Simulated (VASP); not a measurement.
# What goes wrong when LaSbTe is relaxed with a bad input, part 2 of 2

Some relaxations of LaSbTe get a fault in the input on purpose. Which of them show, and how? The starting structure is a computed structure from the Materials Project. The first relaxation on each setting starts from this cell expanded by 3 % in volume.

VASP 6.6.1.

Results so far: reference 30.02 Å³ an atom; a smearing far too wide 31.12 Å³ an atom; the cell held fixed (ISIF = 2) 32.52 Å³ an atom.

**5. Relaxation with a leftover external pressure of 100 kbar**

Level of this step: PBEsol; plane waves and PAW (La, Te, Sb) (VASP).

A slip made on purpose: a leftover external pressure of 100 kbar. Against step 2 the input has PSTRESS = 100 (also changed: NELM).

INCAR reads:

```
SYSTEM = LaSbTe
PREC = Accurate
ENCUT = 450
EDIFF = 1E-06
NELM = 60
ISMEAR = 0
SIGMA = 0.05
LREAL = .FALSE.
ALGO = Normal
GGA = PS
NBANDS = 28
LASPH = .TRUE.
LORBIT = 11
LWAVE = .FALSE.
LCHARG = .FALSE.
KPAR = 8
IBRION = 2
NSW = 50
ISIF = 3
EDIFFG = -0.006
PSTRESS = 100
```

POSCAR reads:

```
LaSbTe
1.0
    4.4535334243      0.0000000000      0.0000000000
    0.0000000000      4.4535334243      0.0000000000
    0.0000000000      0.0000000000      9.8364188697
La Te Sb
2 2 2
Direct
    0.5000000000      0.0000000000      0.2776791800
    0.0000000000      0.5000000000      0.7223208200
    0.5000000000      0.0000000000      0.6274666200
    0.0000000000      0.5000000000      0.3725333800
    0.5000000000      0.5000000000      0.0000000000
    0.0000000000      0.0000000000      0.0000000000
```

KPOINTS reads:

```
Automatic mesh
0
Gamma
6 6 4
0 0 0
```

The projector-augmented-wave data sets are La, Te and Sb (PBE family, release 64).

Command:

```
> mpirun -np 8 vasp_std
```

What it wrote:

```text
[... set-up lines as in an earlier step ...]
 entering main loop
       N       E                     dE             d eps       ncg     rms          rms(c)
[... 16 cycles as in an earlier step ...]
   1 F= -.22290916E+02 E0= -.22290529E+02  d E =-.222909E+02
[... from here on, the cycles between the ionic steps are left out ...]
   2 F= -.20406376E+02 E0= -.20405166E+02  d E =0.188454E+01
   3 F= -.24104555E+02 E0= -.24104173E+02  d E =-.181364E+01
   4 F= -.24111459E+02 E0= -.24111065E+02  d E =-.182054E+01
   5 F= -.24111792E+02 E0= -.24111387E+02  d E =-.182088E+01
   6 F= -.24154516E+02 E0= -.24153482E+02  d E =-.427243E-01
   7 F= -.24154722E+02 E0= -.24153742E+02  d E =-.429301E-01
   8 F= -.24155975E+02 E0= -.24154949E+02  d E =-.125299E-02
   9 F= -.24155980E+02 E0= -.24154957E+02  d E =-.125834E-02
  10 F= -.24157207E+02 E0= -.24156158E+02  d E =-.122677E-02
  11 F= -.24159281E+02 E0= -.24158214E+02  d E =-.330122E-02
  12 F= -.24159443E+02 E0= -.24158390E+02  d E =-.346247E-02
  13 F= -.24159765E+02 E0= -.24158766E+02  d E =-.322613E-03
  14 F= -.24159768E+02 E0= -.24158774E+02  d E =-.325557E-03
  15 F= -.24159768E+02 E0= -.24158776E+02  d E =-.325901E-03
  16 F= -.24159767E+02 E0= -.24158778E+02  d E =-.324691E-03
  17 F= -.24159782E+02 E0= -.24158792E+02  d E =-.146544E-04
  18 F= -.24159783E+02 E0= -.24158794E+02  d E =-.159817E-04
  19 F= -.24159783E+02 E0= -.24158794E+02  d E =-.159438E-04
  20 F= -.24159795E+02 E0= -.24158798E+02  d E =-.122268E-04
 trial-energy change:   -0.000012  1 .order   -0.000013   -0.000021   -0.000004
 step:   0.7104(harm=  0.7104)  dis= 0.00093  next Energy=   -24.159796 (dE=-0.131E-04)
 reached required accuracy - stopping structural energy minimisation
```

Run time: 2.8 min. Hardware: 8 MPI ranks of Intel Xeon 6975P-C (Granite Rapids), shared host; peak memory 3.4 GiB.

Parts of OUTCAR (step 5):

```text
  Total        9.9123883      9.9123883      9.9429274      0.0000000      0.0000000      0.0000000
  in kB       99.8666170     99.8666170    100.1742959      0.0000000      0.0000000      0.0000000
  external PRESSURE =      -0.0308234 kB  Pullay stress =     100.0000000 kB

 POSITION                                       TOTAL-FORCE (eV/Angst)
 -----------------------------------------------------------------------------------
      2.10662     -0.00000      2.48948         0.000000     -0.000000      0.001306
      0.00000      2.10662      6.46904        -0.000000      0.000000     -0.001306
      2.10662     -0.00000      5.64840         0.000000     -0.000000      0.001230
      0.00000      2.10662      3.31012        -0.000000      0.000000     -0.001230
      2.10662      2.10662      0.00000        -0.000000      0.000000      0.000000
      4.21324      0.00000      0.00000        -0.000000     -0.000000      0.000000
 -----------------------------------------------------------------------------------
    total drift:                                0.000000      0.000000     -0.000000

  FREE ENERGIE OF THE ION-ELECTRON SYSTEM (eV)
  ---------------------------------------------------
  free  energy   TOTEN  =       -34.0854228312 eV

  energy  without entropy=      -34.0834278614  energy(sigma->0) =      -34.08442535

[... 2 parts as in an earlier step ...]

[... 2 further parts left out ...]
[key lines of the parts left out:]
E-fermi :   9.3513
```

With a leftover external pressure of 100 kbar the cell ends at 26.504 Å³ an atom, -11.71 % from the reference.

**6. Relaxation with a loose energy criterion for the relaxation**

A slip made on purpose: a loose energy criterion for the relaxation. Against step 2 the input has EDIFFG = 0.1 (also changed: NELM).

INCAR, as its differences from that of step 5:

```diff
@@ -19,3 +19,2 @@
 ISIF = 3
-EDIFFG = -0.006
-PSTRESS = 100
+EDIFFG = 0.1
```

POSCAR is that of step 5.

KPOINTS is that of step 5.

Command:

```
> mpirun -np 8 vasp_std
```

What it wrote:

```text
[... set-up lines as in an earlier step ...]
 entering main loop
       N       E                     dE             d eps       ncg     rms          rms(c)
[... 16 cycles as in an earlier step ...]
   1 F= -.34467791E+02 E0= -.34467405E+02  d E =-.344678E+02
[...]
N       E                     dE             d eps       ncg     rms          rms(c)
DAV:   1    -0.369188380290E+02   -0.24510E+01   -0.81411E+01  2320   0.705E+01    0.771E+00
DAV:   2    -0.353212841269E+02    0.15976E+01   -0.58189E+00  3044   0.278E+01    0.419E+00
DAV:   3    -0.345866560628E+02    0.73463E+00   -0.37643E+00  2560   0.158E+01    0.142E+00
DAV:   4    -0.345848692504E+02    0.17868E-02   -0.47559E-01  3144   0.621E+00    0.791E-01
[...]
DAV:  10    -0.345876266741E+02   -0.12902E-04   -0.87483E-05  3352   0.590E-02    0.913E-03
DAV:  11    -0.345876281208E+02   -0.14467E-05   -0.19495E-05  3168   0.246E-02    0.298E-03
DAV:  12    -0.345876290931E+02   -0.97225E-06   -0.27683E-06  2352   0.121E-02
   2 F= -.34587629E+02 E0= -.34587172E+02  d E =-.119838E+00
 trial-energy change:   -0.119838  1 .order   -0.091985   -0.615323    0.431353
 step:   0.6253(harm=  0.5879)  dis= 0.00072  next Energy=   -34.666979 (dE=-0.199E+00)
[...]
N       E                     dE             d eps       ncg     rms          rms(c)
DAV:   1    -0.350167157792E+02   -0.42909E+00   -0.11222E+01  2412   0.241E+01    0.304E+00
DAV:   2    -0.347496141325E+02    0.26710E+00   -0.13748E+00  3152   0.141E+01    0.135E+00
DAV:   3    -0.346715348136E+02    0.78079E-01   -0.24194E-01  2656   0.389E+00    0.263E-01
DAV:   4    -0.346692827901E+02    0.22520E-02   -0.24553E-02  3152   0.107E+00    0.298E-01
[...]
DAV:   9    -0.346694200117E+02   -0.82228E-05   -0.29182E-05  3228   0.308E-02    0.983E-03
DAV:  10    -0.346694222044E+02   -0.21926E-05   -0.34016E-05  2972   0.342E-02    0.272E-03
DAV:  11    -0.346694225111E+02   -0.30675E-06   -0.31964E-06  2100   0.136E-02
   3 F= -.34669423E+02 E0= -.34669030E+02  d E =-.201631E+00
[...]
reached required accuracy - stopping structural energy minimisation
```

Elapsed: 42 s, on 8 MPI ranks; peak memory 3.2 GiB.

From OUTCAR (step 6):

```text
  Total        0.4462875      0.4462875     -0.9488969      0.0000000      0.0000000      0.0000000
  in kB        3.9590294      3.9590294     -8.4176918      0.0000000      0.0000000      0.0000000
  external PRESSURE =      -0.1665443 kB  Pullay stress =       0.0000000 kB

 POSITION                                       TOTAL-FORCE (eV/Angst)
 -----------------------------------------------------------------------------------
      2.17017      0.00000      2.66225        -0.000000     -0.000000     -0.067793
      0.00000      2.17017      6.92485         0.000000     -0.000000      0.067793
      2.17017      0.00000      6.01627         0.000000      0.000000     -0.040531
      0.00000      2.17017      3.57083        -0.000000     -0.000000      0.040531
      2.17017      2.17017      0.00000         0.000000     -0.000000     -0.000000
      0.00000      0.00000      0.00000         0.000000      0.000000     -0.000000
 -----------------------------------------------------------------------------------
    total drift:                                0.000000     -0.000000     -0.000000

  FREE ENERGIE OF THE ION-ELECTRON SYSTEM (eV)
  ---------------------------------------------------
  free  energy   TOTEN  =       -34.6694225111 eV

  energy  without entropy=      -34.6686378611  energy(sigma->0) =      -34.66903019

[... 2 parts as in an earlier step ...]

[... 2 further parts left out ...]
[key lines of the parts left out:]
E-fermi :   7.6485
```

With a loose energy criterion for the relaxation the cell ends at 30.101 Å³ an atom, +0.27 % from the reference, a by -0.4 % and c by +1.1 %.

**7. All runs side by side**

| run | volume (Å³/atom) | change (%) | pressure left (GPa) | core minutes |
| --- | --- | --- | --- | --- |
| reference | 30.02 | - | 0.0 | 15.4 |
| a smearing far too wide | 31.125 | 3.68 | 0.01 | 33.6 |
| the cell held fixed (ISIF = 2) | 32.516 | 8.31 | -4.14 | 5.6 |
| a leftover external pressure of 100 kbar | 26.504 | -11.71 | 10.0 | 22.7 |
| a loose energy criterion for the relaxation | 30.101 | 0.27 | -0.02 | 5.6 |

Core minutes are wall time times ranks, summed over the relaxations behind a row (those for a bulk modulus apart), on shared hosts.

**8. What came out**

| Property | Result |
| --- | --- |
| volume of the reference | 30.02 Å³/atom |
| volume against the reference, a smearing far too wide | +3.68 % |
| volume against the reference, the cell held fixed (ISIF = 2) | +8.31 % |
| volume against the reference, a leftover external pressure of 100 kbar | -11.71 % |
| volume against the reference, a loose energy criterion for the relaxation | +0.27 % |

What this shows: Finished, but with signs in the output that stand out against the reference: a smearing far too wide, with the volume changed by +3.7 %, a by +2.8 % and c by -1.9 % (signs: a warning that the highest band is occupied, warnings that the electronic loop ran out of cycles, -1.7 GPa at the first ionic step (of the first relaxations, not shown; reference: -4.1 GPa) and a large entropy term in the energy); the cell held fixed (ISIF = 2), with the volume kept at the input's, +8.3 % from the reference (signs: a stress of up to 4.2 GPa); a leftover external pressure of 100 kbar, with the volume changed by -11.7 % (signs: the Pulay stress that OUTCAR prints, which here is the typed pressure and an energy that rises by up to 0.3 eV an atom on the way); a loose energy criterion for the relaxation, with the volume changed by +0.3 %, a by -0.4 % and c by +1.1 % (signs: a stress of up to 0.8 GPa and forces of up to 0.07 eV/Å). The reference was restarted once and the runs with a slip weren't, so their cells may not have settled fully. Further runs on this material are not shown.

[Lines on the potential files, build, host, timing and source positions are cut from VASP's logs without a mark.]

[Logs are printed without paths, hosts, clocks, repeated set-up lines and the standing remarks that a program may print on its own settings, such as how far it seeks lower states.]

[Hosts, paths, dates, database ids (printed as entryN), source tags and the programs' standing remarks are cut or masked in the printed files.]
